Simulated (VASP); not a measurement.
# HfIr3 (Pm-3m) in VASP: further runs

Runs on HfIr3. Level: PBEsol. Tasks: single point.

Program: VASP 6.6.1. These are calculated values, not measurements. Logs are shortened: lines on timing, memory, paths and dates and some standing lists are left out, and cuts for length are marked.

## (1) The cell of the first run

It takes space group Pm-3m (No. 221, cubic). Conventional cell: a = 3.926 Å, b = 3.926 Å, c = 3.926 Å, α = 90.00°, β = 90.00°, γ = 90.00°. Within 3.7 Å of Hf (site symmetry m-3m) lie 12 Ir at 2.78 Å. Ir (site symmetry 4/mmm) has 4 Hf at 2.78 Å and 8 Ir at 2.78 Å within 3.7 Å.

## (2) Single point, PBEsol

INCAR

```
PREC     = Accurate       # precision mode
ENCUT    = 500            # plane-wave cutoff, eV
EDIFF    = 1E-6           # SCF threshold, eV
ISMEAR   = 0              # smearing method
SIGMA    = 0.1            # smearing width, eV
LREAL    = F              # projectors in reciprocal space
LASPH    = T              # aspherical terms in the spheres
NELM     = 120            # most SCF steps
ALGO     = Normal         # electronic algorithm
ISIF     = 2              # what is computed and relaxed
LWAVE    = F              # write WAVECAR
LCHARG   = F              # write CHGCAR
GGA      = PS             # functional
NBANDS   = 26             # bands
GGA_COMPAT= F
```

KPOINTS

```
regular mesh
0
Gamma
  5 5 5
```

POSCAR

```
HfIr3
1.0
    3.9260000000      0.0000000000      0.0000000000
    0.0000000000      3.9260000000      0.0000000000
    0.0000000000      0.0000000000      3.9260000000
Hf Ir
1 3
Direct
    0.0000000000      0.0000000000      0.0000000000
    0.0000000000      0.5000000000      0.5000000000
    0.5000000000      0.0000000000      0.5000000000
    0.5000000000      0.5000000000      0.0000000000
```

Potentials or basis: VASP PAW PBE potentials, release 64 (Hf_pv, Ir).

The run is started by

```
> cat potpaw_PBE.64/Hf_pv/POTCAR potpaw_PBE.64/Ir/POTCAR > POTCAR
> mpirun -np 1 vasp_std > vasp.out
```

OUTCAR:

```text
PREC = Accurate
   ENCUT = 500
   EDIFF = 1E-6
   ISMEAR = 0
   LREAL = F
   LASPH = T
   NELM = 120
   ISIF = 2
   GGA = PS

 ion  position               nearest neighbor table
   1  0.000  0.000  0.000-   2 2.78   3 2.78   4 2.78   2 2.78   3 2.78   2 2.78   4 2.78   2 2.78
                             3 2.78   4 2.78   3 2.78   4 2.78
   2  0.000  0.500  0.500-   1 2.78   3 2.78   4 2.78   1 2.78   4 2.78   1 2.78   3 2.78   1 2.78
                             3 2.78   4 2.78   4 2.78   3 2.78
   3  0.500  0.000  0.500-   1 2.78   2 2.78   4 2.78   1 2.78   4 2.78   2 2.78   4 2.78   4 2.78
                             1 2.78   2 2.78   1 2.78   2 2.78
   4  0.500  0.500  0.000-   1 2.78   2 2.78   3 2.78   2 2.78   3 2.78   1 2.78   3 2.78   3 2.78
                             1 2.78   2 2.78   2 2.78   1 2.78

  LATTYP: Found a simple cubic cell.
 ALAT       =     3.9260000000

  Lattice vectors:

 A1 = (   3.9260000000,   0.0000000000,   0.0000000000)
 A2 = (   0.0000000000,   3.9260000000,   0.0000000000)
 A3 = (   0.0000000000,   0.0000000000,   3.9260000000)

Analysis of symmetry for initial positions (statically):
=====================================================================
 Subroutine PRICEL returns:
 Original cell was already a primitive cell.

 Routine SETGRP: Setting up the symmetry group for a
 simple cubic supercell.

 Subroutine GETGRP returns: Found 48 space group operations
 (whereof 48 operations were pure point group operations)
 out of a pool of 48 trial point group operations.

The static configuration has the point symmetry O_h .

Analysis of symmetry for dynamics (positions and initial velocities):
=====================================================================
 Subroutine PRICEL returns:
 Original cell was already a primitive cell.

 Routine SETGRP: Setting up the symmetry group for a
 simple cubic supercell.

 Subroutine GETGRP returns: Found 48 space group operations
 (whereof 48 operations were pure point group operations)
 out of a pool of 48 trial point group operations.

The dynamic configuration has the point symmetry O_h .

 Subroutine INISYM returns: Found 48 space group operations
 (whereof 48 operations are pure point group operations),
 and found     1 'primitive' translations

----------------------------------------------------------------------------------------

                                     Primitive cell

  volume of cell :      60.5133

  direct lattice vectors                    reciprocal lattice vectors
[... 78 lines left out ...]
   EDIFFG = 0.1E-04   stopping-criterion for IOM
   NSW    =      0    number of steps for IOM
   IBRION =     -1    ionic relax: 0-MD 1-quasi-New 2-CG
   NFREE  =      0    steps in history (QN), initial steepest desc. (CG)
   ISIF   =      2    stress and relaxation
   ISYM   =      2    0-nonsym 1-usesym 2-fastsym
   POTIM  = 0.5000    time-step for ionic-motion
   TEBEG  =    0.0;   TEEND  =   0.0 temperature during run
   PSTRESS=    0.0 pullay stress
   NELECT =      37.0000    total number of electrons
   NUPDOWN=      -1.0000    fix difference up-down
   EMIN   =  10.00;   EMAX   =-10.00  energy-range for DOS
   EFERMI =   0.00;   METHOD = LEGACY
   ISMEAR =     0;   SIGMA  =   0.10  broadening in eV -4-tet -1-fermi 0-gaus
   EFERMI_NEDOS =   21; number of points for ismear=-14 and -15
   IALGO  =     38    algorithm
   IMIX   =      4    mixing-type and parameters
     AMIX     =   0.40;   BMIX     =  1.00
     AMIX_MAG =   1.60;   BMIX_MAG =  1.00
  volume/ion in A,a.u.               =      15.13       102.09
  Fermi-wavevector in a.u.,A,eV,Ry     =   1.389500  2.625774 26.268895  1.930709
  Thomas-Fermi vector in A             =   2.513524
   LORBIT       =      0    0 simple, 1 ext, 2 COOP (PROOUT), +10 PAW based schemes
   GGA     = PS    functional components
   LHFCALC =     F    Hartree Fock is set to
   AEXX    =    0.0000 exact exchange contribution
   IVDW    =     0    specifies the selected vdW correction
   LEPSILON=     F    determine dielectric tensor
   LRPA    =     F    only Hartree local field effects (RPA)
 non-spin polarized calculation
 Gauss-broadening in eV      SIGMA  =   0.10
  energy-cutoff  :      500.00
  volume of cell :       60.51
 maximum number of plane-waves:      1551
 NGX is ok and might be reduce to    30
   NGX = 15   NGY = 15   NGZ = 15

 number of electron      36.9999994 magnetization

 Free energy of the ion-electron system (eV)
  ---------------------------------------------------
  ext. energy  EPLUGINS =         0.00000000
  ---------------------------------------------------
  free energy    TOTEN  =       -43.24736754 eV

  energy without entropy =      -43.23465454  energy(sigma->0) =      -43.24101104

 E-fermi :   8.3076     XC(G=0): -13.5996

 val. band max:        8.3058752287   @ k =   0.2000   0.0000   0.0000
 cond. band min:       8.3613809823   @ k =   0.0000   0.0000   0.0000
 fundamental gap:      0.0555057535
 Fermi energy:         8.3075924378

 k-point     1 :       0.0000    0.0000    0.0000
  band No.  band energies     occupation
      1     -21.5430      2.00000
      2     -21.5430      2.00000
      3     -21.5430      2.00000
      4      -1.2827      2.00000
      5       1.9250      2.00000
      6       1.9250      2.00000
[... 279 lines left out ...]
     25      13.3148      0.00000
     26      14.2872      0.00000

------------------------ aborting loop because EDIFF is reached ----------------------------------------

  FORCE on cell =-STRESS in cart. coord.  units (eV):
  Direction    XX          YY          ZZ          XY          YZ          ZX
  --------------------------------------------------------------------------------------
  -------------------------------------------------------------------------------------
  Total       -0.5174340     -0.5174340     -0.5174340     -0.0000000      0.0000000     -0.0000000
  in kB      -13.6998143    -13.6998143    -13.6998143     -0.0000000      0.0000000     -0.0000000
  external PRESSURE =     -13.6998143 kB  Pullay stress =       0.0000000 kB

 VOLUME and BASIS-vectors are now :
 -----------------------------------------------------------------------------
  energy-cutoff  :      500.00
  volume of cell :       60.51
      direct lattice vectors                 reciprocal lattice vectors
     3.926000000  0.000000000  0.000000000     0.254712175  0.000000000  0.000000000
     0.000000000  3.926000000  0.000000000     0.000000000  0.254712175  0.000000000
     0.000000000  0.000000000  3.926000000     0.000000000  0.000000000  0.254712175

 POSITION                                       TOTAL-FORCE (eV/Angst)
 -----------------------------------------------------------------------------------
      0.00000      0.00000      0.00000         0.000000      0.000000      0.000000
      0.00000      1.96300      1.96300         0.000000      0.000000      0.000000
      1.96300      0.00000      1.96300         0.000000      0.000000      0.000000
      1.96300      1.96300      0.00000         0.000000      0.000000      0.000000
 -----------------------------------------------------------------------------------
    total drift:                                0.000000      0.000000     -0.000000

  FREE ENERGIE OF THE ION-ELECTRON SYSTEM (eV)
  ---------------------------------------------------
  free  energy   TOTEN  =       -43.2473675425 eV

  energy  without entropy=      -43.2346545421  energy(sigma->0) =      -43.24101104
```

OSZICAR:

```text
N       E                     dE             d eps       ncg     rms          rms(c)
DAV:   1     0.318936583921E+03    0.31894E+03   -0.16630E+04   520   0.135E+03
DAV:   2    -0.252967092459E+02   -0.34423E+03   -0.32734E+03   522   0.421E+02
DAV:   3    -0.450642622781E+02   -0.19768E+02   -0.18691E+02   670   0.947E+01
DAV:   4    -0.457141847763E+02   -0.64992E+00   -0.64401E+00   646   0.170E+01
DAV:   5    -0.457286892731E+02   -0.14504E-01   -0.14501E-01   626   0.231E+00    0.765E+01
DAV:   6    -0.437365612119E+02    0.19921E+01   -0.58436E+00   684   0.213E+01    0.328E+01
DAV:   7    -0.433754986714E+02    0.36106E+00   -0.16965E+00   698   0.759E+00    0.180E+01
DAV:   8    -0.432570722116E+02    0.11843E+00   -0.67206E-01   702   0.680E+00    0.291E+00
DAV:   9    -0.432498320016E+02    0.72402E-02   -0.45093E-02   676   0.203E+00    0.908E-01
DAV:  10    -0.432473254816E+02    0.25065E-02   -0.78892E-03   616   0.484E-01    0.709E-02
DAV:  11    -0.432473756814E+02   -0.50200E-04   -0.55963E-04   588   0.194E-01    0.182E-01
DAV:  12    -0.432473693400E+02    0.63414E-05   -0.15569E-05   680   0.335E-02    0.580E-02
DAV:  13    -0.432473674425E+02    0.18975E-05   -0.59096E-06   588   0.144E-02    0.155E-02
DAV:  14    -0.432473675425E+02   -0.10006E-06   -0.39038E-07   298   0.444E-03
   1 F= -.43247368E+02 E0= -.43241011E+02  d E =-.127130E-01
```

Run time: 39 s. Hardware: 1 thread of Intel Xeon 8259CL, shared host; peak memory 0.17 GiB.

What came out:

```
Free energy            : -43.2474 eV
Pressure               : -1.4 GPa
Band gap on the k mesh : zero (an odd number of electrons rules out a gap without spin polarisation)
```

Levels at points of the mesh, in eV from the Fermi level:
```csv
k point,band 14,band 15,band 16,band 17,band 18,band 19,band 20,band 21,band 22,band 23
"(0.00, 0.00, 0.00)",0.05,0.05,1.37,1.96,1.96,1.96,2.92,2.92,2.92,4.83
```

Caveat: the PAW data sets were made with another functional, which shifts forces and pressure a little; spin-orbit coupling is left out, which moves the levels of the heavy elements.

(Continued in part 2 of 2.)

The gap in the log of VASP goes by the Fermi energy; the results here count the filled bands.